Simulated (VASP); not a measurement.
# LiPb (R-3m) in VASP: single point with PBEsol

Aim: the single point of LiPb with PBEsol.

Everything below comes from runs of VASP 6.6.1. Logs are shortened: lines on timing, memory, paths and dates and some standing lists are left out, and cuts for length are marked.

### Step 1. The cell of the first run

It takes space group R-3m (No. 166, trigonal). Conventional cell: a = 5.112 Å, b = 5.112 Å, c = 6.497 Å, α = 90.00°, β = 90.00°, γ = 120.00°. Around Li (site symmetry -3m) lie 8 Pb at 3.14 to 3.25 Å. Pb (site symmetry -3m) has 8 Li at 3.14 to 3.25 Å as nearest neighbours.

### Step 2. Single point, PBEsol (strain +0.025 along x and y, +0.050 along z, atoms carried along)

INCAR reads:

```
ALGO = Fast
EDIFF = 1E-6
ENCUT = 520
GGA = PS
ISIF = 2
ISMEAR = 0
LASPH = T
LCHARG = F
LREAL = F
LWAVE = F
NBANDS = 16
NELM = 80
PREC = Accurate
SIGMA = 0.15
```

KPOINTS reads:

```
k-points
0
Gamma
  12 12 12
```

POSCAR reads:

```
LiPb
1.0
    2.5558377910      1.4756136366      2.1658035000
   -2.5558377910      1.4756136366      2.1658035000
    0.0000000000     -2.9512272733      2.1658035000
Li Pb
1 1
Direct
    0.5000000000      0.5000000000      0.5000000000
    0.0000000000      0.0000000000      0.0000000000
```

Potentials or basis: VASP PAW PBE potentials, release 64 (Li_sv, Pb_d).

Run with:

```sh
$ cat potpaw_PBE.64/Li_sv/POTCAR potpaw_PBE.64/Pb_d/POTCAR > POTCAR
$ mpirun -np 1 vasp_std > vasp.out
```

OUTCAR:

```text
EDIFF = 1E-6
   ENCUT = 520
   GGA = PS
   ISIF = 2
   ISMEAR = 0
   LASPH = T
   LREAL = F
   NELM = 80
   PREC = Accurate

 ion  position               nearest neighbor table
   1  0.500  0.500  0.500-   2 3.14   2 3.14   2 3.14   2 3.14   2 3.14   2 3.14   2 3.25   2 3.25

   2  0.000  0.000  0.000-   1 3.14   1 3.14   1 3.14   1 3.14   1 3.14   1 3.14   1 3.25   1 3.25

  LATTYP: Found a trigonal (rhomboedric) cell.
 ALAT       =     3.6606621285
 COS(alpha) =     0.0250613719

  Lattice vectors:

 A1 = (   2.5558377910,   1.4756136366,   2.1658035000)
 A2 = (  -2.5558377910,   1.4756136366,   2.1658035000)
 A3 = (   0.0000000000,  -2.9512272733,   2.1658035000)

Analysis of symmetry for initial positions (statically):
=====================================================================
 Subroutine PRICEL returns:
 Original cell was already a primitive cell.

 Routine SETGRP: Setting up the symmetry group for a
 trigonal (rhombohedral) supercell.

 Subroutine GETGRP returns: Found 12 space group operations
 (whereof 12 operations were pure point group operations)
 out of a pool of 12 trial point group operations.

The static configuration has the point symmetry D_3d.

Analysis of symmetry for dynamics (positions and initial velocities):
=====================================================================
 Subroutine PRICEL returns:
 Original cell was already a primitive cell.

 Routine SETGRP: Setting up the symmetry group for a
 trigonal (rhombohedral) supercell.

 Subroutine GETGRP returns: Found 12 space group operations
 (whereof 12 operations were pure point group operations)
 out of a pool of 12 trial point group operations.

The dynamic configuration has the point symmetry D_3d.

 Subroutine INISYM returns: Found 12 space group operations
 (whereof 12 operations are pure point group operations),
 and found     1 'primitive' translations

----------------------------------------------------------------------------------------

                                     Primitive cell

  volume of cell :      49.0090

  direct lattice vectors                    reciprocal lattice vectors
     2.555837791  1.475613637  2.165803500     0.195630568  0.112947361  0.153907468
    -2.555837791  1.475613637  2.165803500    -0.195630568  0.112947361  0.153907468
     0.000000000 -2.951227273  2.165803500     0.000000000 -0.225894723  0.153907468

  length of vectors
     3.660662129  3.660662129  3.660662129     0.273342157  0.273342157  0.273342157

  position of ions in fractional coordinates (direct lattice)
     0.500000000  0.500000000  0.500000000
     0.000000000  0.000000000  0.000000000

  ion indices of the primitive-cell ions
   primitive index   ion index
                 1           1
                 2           2

----------------------------------------------------------------------------------------

 KPOINTS: k-points

Automatic generation of k-mesh.
 Grid dimensions read from file:
 generate k-points for:   12   12   12

 Generating k-lattice:

  Cartesian coordinates                     Fractional coordinates (reciprocal lattice)
     0.016302547  0.009412280  0.012825622     0.083333333  0.000000000  0.000000000
    -0.016302547  0.009412280  0.012825622     0.000000000  0.083333333  0.000000000
     0.000000000 -0.018824560  0.012825622    -0.000000000 -0.000000000  0.083333333

  Length of vectors
     0.022778513  0.022778513  0.022778513

  Shift w.r.t. Gamma in fractional coordinates (k-lattice)
     0.000000000  0.000000000  0.000000000

 Subroutine IBZKPT returns following result:
 ===========================================

 Found    189 irreducible k-points:

 Following reciprocal coordinates:
            Coordinates               Weight
  0.000000  0.000000  0.000000      1.000000
  0.083333  0.000000  0.000000      6.000000
  0.166667  0.000000  0.000000      6.000000
  0.250000  0.000000  0.000000      6.000000
  0.333333  0.000000 -0.000000      6.000000
  0.416667  0.000000 -0.000000      6.000000
[... 16 lines left out ...]
  0.500000  0.166667  0.000000     12.000000
 -0.416667  0.166667  0.000000     12.000000
 [... further k-points ...]
   k-points           NKPTS =    189   k-points in BZ     NKDIM =    189   number of bands    NBANDS=     16
   number of dos      NEDOS =    301   number of ions     NIONS =      2
   total plane-waves  NPLWV =  21952
   dimension x,y,z NGX =    28 NGY =   28 NGZ =   28
   dimension x,y,z NGXF=    56 NGYF=   56 NGZF=   56
   ions per type =               1   1
   NGX,Y,Z   is equivalent  to a cutoff of  12.72, 12.72, 12.72 a.u.
   NGXF,Y,Z  is equivalent  to a cutoff of  25.43, 25.43, 25.43 a.u.
 SYSTEM =  unknown system
   PREC   = accura    normal or accurate (medium, high low for compatibility)
   ISTART =      0    job   : 0-new  1-cont  2-samecut
   ICHARG =      2    charge: 1-file 2-atom 10-const
   ISPIN  =      1    spin polarized calculation?
   LNONCOLLINEAR =      F non collinear calculations
   LSORBIT =      F    spin-orbit coupling
   LASPH  =      T    aspherical Exc in radial PAW
   ENCUT  =  520.0 eV  38.22 Ry    6.18 a.u.   6.81  6.81  6.81*2*pi/ulx,y,z
   NELM   =     80;   NELMIN=  2; NELMDL= -5     # of ELM steps
   EDIFF  = 0.1E-05   stopping-criterion for ELM
   LREAL  =      F    real-space projection
   EDIFFG = 0.1E-04   stopping-criterion for IOM
   NSW    =      0    number of steps for IOM
   IBRION =     -1    ionic relax: 0-MD 1-quasi-New 2-CG
   NFREE  =      0    steps in history (QN), initial steepest desc. (CG)
   ISIF   =      2    stress and relaxation
   ISYM   =      2    0-nonsym 1-usesym 2-fastsym
   POTIM  = 0.5000    time-step for ionic-motion
   TEBEG  =    0.0;   TEEND  =   0.0 temperature during run
   PSTRESS=    0.0 pullay stress
   NELECT =      17.0000    total number of electrons
   NUPDOWN=      -1.0000    fix difference up-down
   EMIN   =  10.00;   EMAX   =-10.00  energy-range for DOS
   EFERMI =   0.00;   METHOD = LEGACY
   ISMEAR =     0;   SIGMA  =   0.15  broadening in eV -4-tet -1-fermi 0-gaus
   EFERMI_NEDOS =   21; number of points for ismear=-14 and -15
   IALGO  =     68    algorithm
   IMIX   =      4    mixing-type and parameters
     AMIX     =   0.40;   BMIX     =  1.00
     AMIX_MAG =   1.60;   BMIX_MAG =  1.00
  volume/ion in A,a.u.               =      24.50       165.36
  Fermi-wavevector in a.u.,A,eV,Ry     =   1.150268  2.173691 18.002094  1.323117
  Thomas-Fermi vector in A             =   2.286933
   LORBIT       =      0    0 simple, 1 ext, 2 COOP (PROOUT), +10 PAW based schemes
   GGA     = PS    functional components
   LHFCALC =     F    Hartree Fock is set to
   AEXX    =    0.0000 exact exchange contribution
   IVDW    =     0    specifies the selected vdW correction
   LEPSILON=     F    determine dielectric tensor
   LRPA    =     F    only Hartree local field effects (RPA)
 non-spin polarized calculation
 RMM-DIIS sequential band-by-band and
 Gauss-broadening in eV      SIGMA  =   0.15
  energy-cutoff  :      520.00
  volume of cell :       49.01
 maximum number of plane-waves:      1355
   NGX = 13   NGY = 13   NGZ = 13

 number of electron      16.9999981 magnetization

 Free energy of the ion-electron system (eV)
  ---------------------------------------------------
  ext. energy  EPLUGINS =         0.00000000
  ---------------------------------------------------
  free energy    TOTEN  =        -6.48147465 eV

  energy without entropy =       -6.47076356  energy(sigma->0) =       -6.47611910

 E-fermi :   4.5473     XC(G=0):  -9.1484

 val. band max:        4.5389822039   @ k =   0.5000   0.2500   0.0000
 cond. band min:       4.5474480316   @ k =  -0.2500   0.4167   0.1667
 fundamental gap:      0.0084658277
 Fermi energy:         4.5472776965

 k-point     1 :       0.0000    0.0000    0.0000
  band No.  band energies     occupation
      1     -41.5179      2.00000
      2     -12.1745      2.00000
      3     -12.1745      2.00000
      4     -12.0006      2.00000
      5     -12.0006      2.00000
      6     -11.9971      2.00000
[... 8 lines left out ...]
     15      16.4346      0.00000
     16      16.4346      0.00000

 k-point     2 :       0.0833    0.0000    0.0000
  band No.  band energies     occupation
      1     -41.5178      2.00000
      2     -12.1738      2.00000
      3     -12.1635      2.00000
      4     -12.0043      2.00000
      5     -12.0027      2.00000
      6     -11.9984      2.00000
[... 8 lines left out ...]
     15      16.0066      0.00000
     16      16.2183      0.00000

 k-point     3 :       0.1667    0.0000    0.0000
  band No.  band energies     occupation
      1     -41.5177      2.00000
      2     -12.1721      2.00000
      3     -12.1334      2.00000
      4     -12.0146      2.00000
      5     -12.0122      2.00000
      6     -11.9980      2.00000
[... 8 lines left out ...]
     15      14.9971      0.00000
     16      15.6232      0.00000

 k-point     4 :       0.2500    0.0000    0.0000
  band No.  band energies     occupation
      1     -41.5175      2.00000
      2     -12.1696      2.00000
      3     -12.0926      2.00000
      4     -12.0286      2.00000
      5     -12.0258      2.00000
      6     -11.9969      2.00000
[... 8 lines left out ...]
     15      14.5681      0.00000
     16      15.4274      0.00000
[... 324 lines left out ...]
 k-point    22 :       0.4167    0.1667   -0.0000
  band No.  band energies     occupation
      1     -41.5170      2.00000
      2     -12.1374      2.00000
      3     -12.0693      2.00000
      4     -12.0491      2.00000
      5     -12.0093      2.00000
      6     -12.0026      2.00000
[... 8 lines left out ...]
     15      14.5041      0.00000
     16      16.3299      0.00000

 k-point    23 :       0.5000    0.1667    0.0000
  band No.  band energies     occupation
      1     -41.5169      2.00000
      2     -12.1367      2.00000
      3     -12.0729      2.00000
      4     -12.0528      2.00000
      5     -12.0083      2.00000
      6     -11.9925      2.00000
[... 8 lines left out ...]
     15      15.0509      0.00000
     16      15.5760      0.00000

 k-point    24 :      -0.4167    0.1667    0.0000
  band No.  band energies     occupation
      1     -41.5169      2.00000
      2     -12.1375      2.00000
      3     -12.0685      2.00000
      4     -12.0492      2.00000
      5     -12.0094      2.00000
      6     -12.0029      2.00000
[... 8 lines left out ...]
     15      14.9110      0.00000
     16      15.7359      0.00000

 [... further k-points ...]

------------------------ aborting loop because EDIFF is reached ----------------------------------------

  FORCE on cell =-STRESS in cart. coord.  units (eV):
  Direction    XX          YY          ZZ          XY          YZ          ZX
  --------------------------------------------------------------------------------------
  -------------------------------------------------------------------------------------
  Total       -0.9551126     -0.9551126     -1.2400305      0.0000000      0.0000000      0.0000000
  in kB      -31.2240255    -31.2240255    -40.5384104      0.0000000      0.0000000      0.0000000
  external PRESSURE =     -34.3288205 kB  Pullay stress =       0.0000000 kB

 VOLUME and BASIS-vectors are now :
 -----------------------------------------------------------------------------
  energy-cutoff  :      520.00
  volume of cell :       49.01
      direct lattice vectors                 reciprocal lattice vectors
     2.555837791  1.475613637  2.165803500     0.195630568  0.112947361  0.153907468
    -2.555837791  1.475613637  2.165803500    -0.195630568  0.112947361  0.153907468
     0.000000000 -2.951227273  2.165803500     0.000000000 -0.225894723  0.153907468

 POSITION                                       TOTAL-FORCE (eV/Angst)
 -----------------------------------------------------------------------------------
      0.00000     -0.00000      3.24871        -0.000000      0.000000      0.000000
      0.00000      0.00000      0.00000         0.000000     -0.000000     -0.000000
 -----------------------------------------------------------------------------------
    total drift:                               -0.000000     -0.000000      0.000000

  FREE ENERGIE OF THE ION-ELECTRON SYSTEM (eV)
  ---------------------------------------------------
  free  energy   TOTEN  =        -6.4814746477 eV

  energy  without entropy=       -6.4707635600  energy(sigma->0) =       -6.47611910
```

Run time: 3.6 min. Hardware: 1 thread of Intel Xeon 8259CL, shared host; peak memory 0.26 GiB.

Results:

```
Free energy            : -6.4815 eV
Band gap on the k mesh : none (metal or under the smearing width)
```

Caveat: the cutoff is under 1.25 times the usual one of these potentials, so pressure, stress and relaxed cells hold a basis-set (Pulay) error; the PAW data sets were made with another functional, which shifts forces and pressure a little. The run has no spin-orbit coupling, so splittings on Pb are missing.
